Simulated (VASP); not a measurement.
# RhN2 (Pnnm) in VASP: a series of runs

RhN2 is run at these levels: PBEsol; tasks: single point.

Program: VASP 6.6.1. These are calculated values, not measurements. Logs are shortened: lines on timing, memory, paths and dates and some standing lists are left out, and cuts for length are marked.

## (1) The cell of the first run

It takes space group Pnnm (No. 58, orthorhombic). The conventional cell has a = 4.088 Å, b = 4.918 Å, c = 2.835 Å, α = 90.00°, β = 90.00°, γ = 90.00°. Rh (site symmetry 2/m) has 12 N at 2.10 to 2.94 Å and 2 Rh at 2.83 Å within 3.0 Å. N (site symmetry m) has 1 N at 1.30 Å within 1.7 Å.

## (2) Single point, PBEsol

The input, INCAR:

```
ALGO = Normal
EDIFF = 1E-6
ENCUT = 520
GGA = PS
ISIF = 2
ISMEAR = 1
LASPH = True
LCHARG = False
LREAL = False
LWAVE = False
NBANDS = 34
NELM = 80
PREC = Accurate
SIGMA = 0.1
```

The input, KPOINTS:

```
k-points
0
Gamma
  6 5 9
```

The input, POSCAR:

```
RhN2
1.0
    4.0875420000      0.0000000000      0.0000000000
    0.0000000000      4.9176890000      0.0000000000
    0.0000000000      0.0000000000      2.8345250000
Rh N
2 4
Direct
    0.5000000000      0.5000000000      0.5000000000
    0.0000000000      0.0000000000      0.0000000000
    0.3785140000      0.9149360000      0.5000000000
    0.6214860000      0.0850640000      0.5000000000
    0.1214860000      0.4149360000      0.0000000000
    0.8785140000      0.5850640000      0.0000000000
```

Potentials or basis: VASP PAW PBE potentials, release 64 (Rh_pv, N).

Launch:

```bash
$ cat potpaw_PBE.64/Rh_pv/POTCAR potpaw_PBE.64/N/POTCAR > POTCAR
$ mpirun -np 1 vasp_std > vasp.out
```

OUTCAR:

```text
EDIFF = 1E-6
   ENCUT = 520
   GGA = PS
   ISIF = 2
   ISMEAR = 1
   LASPH = True
   LREAL = False
   NELM = 80
   PREC = Accurate

 ion  position               nearest neighbor table
   1  0.500  0.500  0.500-   3 2.10   4 2.10   5 2.14   6 2.14   5 2.14   6 2.14
   2  0.000  0.000  0.000-   5 2.10   6 2.10   3 2.14   4 2.14   3 2.14   4 2.14
   3  0.379  0.915  0.500-   4 1.30   1 2.10   2 2.14   2 2.14
   4  0.621  0.085  0.500-   3 1.30   1 2.10   2 2.14   2 2.14
   5  0.121  0.415  0.000-   6 1.30   2 2.10   1 2.14   1 2.14
   6  0.879  0.585  0.000-   5 1.30   2 2.10   1 2.14   1 2.14

  LATTYP: Found a simple orthorhombic cell.
 ALAT       =     2.8345250000
 B/A-ratio  =     1.4420553708
 C/A-ratio  =     1.7349252520

  Lattice vectors:

 A1 = (   0.0000000000,   0.0000000000,   2.8345250000)
 A2 = (   4.0875420000,   0.0000000000,   0.0000000000)
 A3 = (   0.0000000000,   4.9176890000,   0.0000000000)

Analysis of symmetry for initial positions (statically):
=====================================================================
 Subroutine PRICEL returns:
 Original cell was already a primitive cell.

 Routine SETGRP: Setting up the symmetry group for a
 simple orthorhombic supercell.

 Subroutine GETGRP returns: Found  8 space group operations
 (whereof  4 operations were pure point group operations)
 out of a pool of  8 trial point group operations.

The static configuration has the point symmetry C_2h.
 The point group associated with its full space group is D_2h.

Analysis of symmetry for dynamics (positions and initial velocities):
=====================================================================
 Subroutine PRICEL returns:
 Original cell was already a primitive cell.

 Routine SETGRP: Setting up the symmetry group for a
 simple orthorhombic supercell.

 Subroutine GETGRP returns: Found  8 space group operations
 (whereof  4 operations were pure point group operations)
 out of a pool of  8 trial point group operations.

The dynamic configuration has the point symmetry C_2h.
 The point group associated with its full space group is D_2h.

 Subroutine INISYM returns: Found  8 space group operations
 (whereof  4 operations are pure point group operations),
 and found     1 'primitive' translations

----------------------------------------------------------------------------------------
[... 101 lines left out ...]
   EDIFF  = 0.1E-05   stopping-criterion for ELM
   LREAL  =      F    real-space projection
   EDIFFG = 0.1E-04   stopping-criterion for IOM
   NSW    =      0    number of steps for IOM
   IBRION =     -1    ionic relax: 0-MD 1-quasi-New 2-CG
   NFREE  =      0    steps in history (QN), initial steepest desc. (CG)
   ISIF   =      2    stress and relaxation
   ISYM   =      2    0-nonsym 1-usesym 2-fastsym
   POTIM  = 0.5000    time-step for ionic-motion
   TEBEG  =    0.0;   TEEND  =   0.0 temperature during run
   PSTRESS=    0.0 pullay stress
   NELECT =      50.0000    total number of electrons
   NUPDOWN=      -1.0000    fix difference up-down
   EMIN   =  10.00;   EMAX   =-10.00  energy-range for DOS
   EFERMI =   0.00;   METHOD = LEGACY
   ISMEAR =     1;   SIGMA  =   0.10  broadening in eV -4-tet -1-fermi 0-gaus
   EFERMI_NEDOS =   21; number of points for ismear=-14 and -15
   IALGO  =     38    algorithm
   IMIX   =      4    mixing-type and parameters
     AMIX     =   0.40;   BMIX     =  1.00
     AMIX_MAG =   1.60;   BMIX_MAG =  1.00
  volume/ion in A,a.u.               =       9.50        64.08
  Fermi-wavevector in a.u.,A,eV,Ry     =   1.567342  2.961846 33.423520  2.456559
  Thomas-Fermi vector in A             =   2.669536
   LORBIT       =      0    0 simple, 1 ext, 2 COOP (PROOUT), +10 PAW based schemes
   GGA     = PS    functional components
   LHFCALC =     F    Hartree Fock is set to
   AEXX    =    0.0000 exact exchange contribution
   IVDW    =     0    specifies the selected vdW correction
   LEPSILON=     F    determine dielectric tensor
   LRPA    =     F    only Hartree local field effects (RPA)
 non-spin polarized calculation
 Methfessel and Paxton  Order N= 1 SIGMA  =   0.10
  energy-cutoff  :      520.00
  volume of cell :       56.98
 maximum number of plane-waves:      1554
   NGX = 15   NGY = 19   NGZ = 11

 number of electron      50.0000005 magnetization

 Free energy of the ion-electron system (eV)
  ---------------------------------------------------
  ext. energy  EPLUGINS =         0.00000000
  ---------------------------------------------------
  free energy    TOTEN  =       -49.53032939 eV

  energy without entropy =      -49.52910516  energy(sigma->0) =      -49.52992131

 E-fermi :   8.8385     XC(G=0): -13.1396

 val. band max:        8.8336232514   @ k =   0.1667   0.4000   0.1111
 cond. band min:       8.8462480630   @ k =   0.0000   0.4000   0.4444
 fundamental gap:      0.0126248115
 Fermi energy:         8.8384967350

 k-point     1 :       0.0000    0.0000    0.0000
  band No.  band energies     occupation
      1     -38.1006      2.00000
      2     -38.0937      2.00000
      3     -38.0385      2.00000
      4     -38.0287      2.00000
      5     -37.9060      2.00000
      6     -37.8829      2.00000
[... 877 lines left out ...]
     33      17.8811      0.00000
     34      17.8811      0.00000

 [... further k-points ...]

------------------------ aborting loop because EDIFF is reached ----------------------------------------

  FORCE on cell =-STRESS in cart. coord.  units (eV):
  Direction    XX          YY          ZZ          XY          YZ          ZX
  --------------------------------------------------------------------------------------
  -------------------------------------------------------------------------------------
  Total       -4.8226673     -4.8126485     -4.4303681      0.0000000      0.0000000      0.0000000
  in kB     -135.6108094   -135.3290846   -124.5795668      0.0000000      0.0000000      0.0000000
  external PRESSURE =    -131.8398202 kB  Pullay stress =       0.0000000 kB

 VOLUME and BASIS-vectors are now :
 -----------------------------------------------------------------------------
  energy-cutoff  :      520.00
  volume of cell :       56.98
      direct lattice vectors                 reciprocal lattice vectors
     4.087542000  0.000000000  0.000000000     0.244645804  0.000000000  0.000000000
     0.000000000  4.917689000  0.000000000     0.000000000  0.203347548  0.000000000
     0.000000000  0.000000000  2.834525000     0.000000000  0.000000000  0.352792796

 POSITION                                       TOTAL-FORCE (eV/Angst)
 -----------------------------------------------------------------------------------
      2.04377      2.45884      1.41726        -0.000000      0.000000      0.000000
      0.00000      0.00000      0.00000        -0.000000      0.000000      0.000000
      1.54719      4.49937      1.41726        -0.188707     -0.102183     -0.000000
      2.54035      0.41832      1.41726         0.188707      0.102183      0.000000
      0.49658      2.04053      0.00000         0.188707     -0.102183      0.000000
      3.59096      2.87716      0.00000        -0.188707      0.102183     -0.000000
 -----------------------------------------------------------------------------------
    total drift:                               -0.000000      0.000000     -0.000000

  FREE ENERGIE OF THE ION-ELECTRON SYSTEM (eV)
  ---------------------------------------------------
  free  energy   TOTEN  =       -49.5303293948 eV

  energy  without entropy=      -49.5291051552  energy(sigma->0) =      -49.52992131
```

Run time: 72 s. Hardware: 1 thread of AMD EPYC 7R13 (Zen 3), shared host; peak memory 0.2 GiB.

Results:

```yaml
Free_energy: -49.5303 eV
Pressure: -13.2 GPa
Largest_force: 0.215 eV/Å
Band_gap_on_the_k_mesh: zero (bands 25 and 26 overlap by 2.04 eV)
```

Forces in eV/Å, atoms in the order of the input:
```
Rh   0.000  0.000  0.000
Rh   0.000  0.000  0.000
N   -0.189 -0.102  0.000
N    0.189  0.102  0.000
N    0.189 -0.102  0.000
N   -0.189  0.102  0.000
```

Caveat: the cell stands under tension; the PAW data sets were made with another functional, which shifts forces and pressure a little.

## (3) Single point, PBEsol

The input, INCAR:

```
  PREC = Accurate
  ENCUT = 520
  EDIFF = 1E-6
  ISMEAR = 1
  SIGMA = 0.05
  LREAL = False
  LASPH = True
  NELM = 60
  ALGO = Normal
  ISIF = 2
  LWAVE = False
  LCHARG = False
  GGA = PS
  NBANDS = 34
```

The input, KPOINTS:

```
Automatic mesh
0
Gamma
  6 5 9
```

POSCAR is that of step 2.

Potentials or basis: VASP PAW PBE potentials, release 64 (Rh_pv, N).

Launch:

```bash
$ cat potpaw_PBE.64/Rh_pv/POTCAR potpaw_PBE.64/N/POTCAR > POTCAR
$ mpirun -np 1 vasp_std > vasp.out
```

Run time: 73 s. Hardware: 1 thread of AMD EPYC 7R13 (Zen 3), shared host; peak memory 0.2 GiB.

The run converged. Its results:

| Property | Result |
| --- | --- |
| Free energy | -49.5293 eV |
| Pressure | -13.2 GPa |
| Largest force | 0.201 eV/Å |
| Band gap on the k mesh | zero (bands 25 and 26 overlap by 2.05 eV) |

Forces in eV/Å, atoms in the order of the input:
```
Rh   0.000  0.000  0.000
Rh   0.000  0.000  0.000
N   -0.179 -0.091  0.000
N    0.179  0.091  0.000
N    0.179 -0.091  0.000
N   -0.179  0.091  0.000
```

Stress tensor (GPa, compression positive):
```
-13.57   0.00   0.00
  0.00 -13.59   0.00
  0.00   0.00 -12.43
```

Levels at points of the mesh, in eV from the Fermi level:
```csv
k point,band 21,band 22,band 23,band 24,band 25,band 26,band 27,band 28,band 29,band 30
"(0.00, 0.00, 0.00)",-2.89,-2.50,-1.85,-1.72,-1.43,-1.21,2.52,4.51,4.53,5.56
"(0.50, 0.00, 0.00)",-1.84,-1.84,-1.46,-1.46,0.48,0.48,1.98,1.98,3.23,3.23
```

Caveat: the cell stands under tension; the PAW data sets were made with another functional, which shifts forces and pressure a little.
